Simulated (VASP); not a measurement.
## YIn: single point with PBEsol

Crystal: YIn.

```
Y In
1.0
     3.88204    0.00000    0.00000
     0.00000    3.88204    0.00000
     0.00000    0.00000    3.37816
Y In
1 1
Cartesian
  1.9410 1.9410 1.6891
  0.0000 0.0000 0.0000
```

| Property | Result |
| --- | --- |
| Program | VASP 6.6.1 |
| Task | single point |
| Functional | PBEsol |
| Potentials or basis | VASP PAW PBE potentials, release 64 (Y_sv, In_d) |
| Cutoff | 520 eV |
| k mesh | 14 × 14 × 14 |
| Occupations | gaussian, width 0.15 eV |
| Spin | no spin polarisation |
| Dipole correction | no |
| Further INCAR settings | ALGO = Fast; EDIFF = 1e-06; NBANDS = 19 |

```
Pressure               : 0.1 GPa
Band gap on the k mesh : zero (bands 12 and 13 overlap by 2.81 eV)
```

Stress tensor (GPa, compression positive):
```
-1.13  0.00  0.00
 0.00 -1.13  0.00
 0.00  0.00  2.52
```

Levels at points of the mesh, in eV from the Fermi level:
| k point | band 9 | band 10 | band 11 | band 12 | band 13 | band 14 | band 15 | band 16 |
| --- | --- | --- | --- | --- | --- | --- | --- | --- |
| (0.00, 0.00, 0.00) | -14.20 | -8.19 | -0.40 | -0.37 | 2.29 | 2.29 | 3.14 | 4.10 |
| (0.50, 0.00, 0.00) | -14.19 | -6.06 | -4.23 | -0.08 | 0.02 | 2.08 | 4.08 | 4.10 |
| (0.50, 0.50, 0.00) | -14.13 | -5.83 | -1.69 | -1.69 | -0.77 | 3.18 | 3.18 | 4.36 |
| (0.00, 0.00, 0.50) | -14.10 | -4.95 | -3.96 | 0.20 | 0.20 | 0.48 | 3.35 | 6.29 |
| (0.50, 0.00, 0.50) | -14.06 | -4.88 | -1.62 | -0.84 | -0.04 | 1.61 | 2.24 | 4.61 |
| (0.50, 0.50, 0.50) | -14.04 | -2.54 | -2.49 | -2.49 | -2.28 | 3.94 | 3.94 | 4.42 |

Run time: 14 min on 1 thread of Intel Xeon 8259CL, on a shared host, peak memory 0.43 GiB.

Caveat: the PAW data sets were made with another functional, which shifts forces and pressure a little; spin-orbit coupling is left out, which moves the levels of the heavy elements.
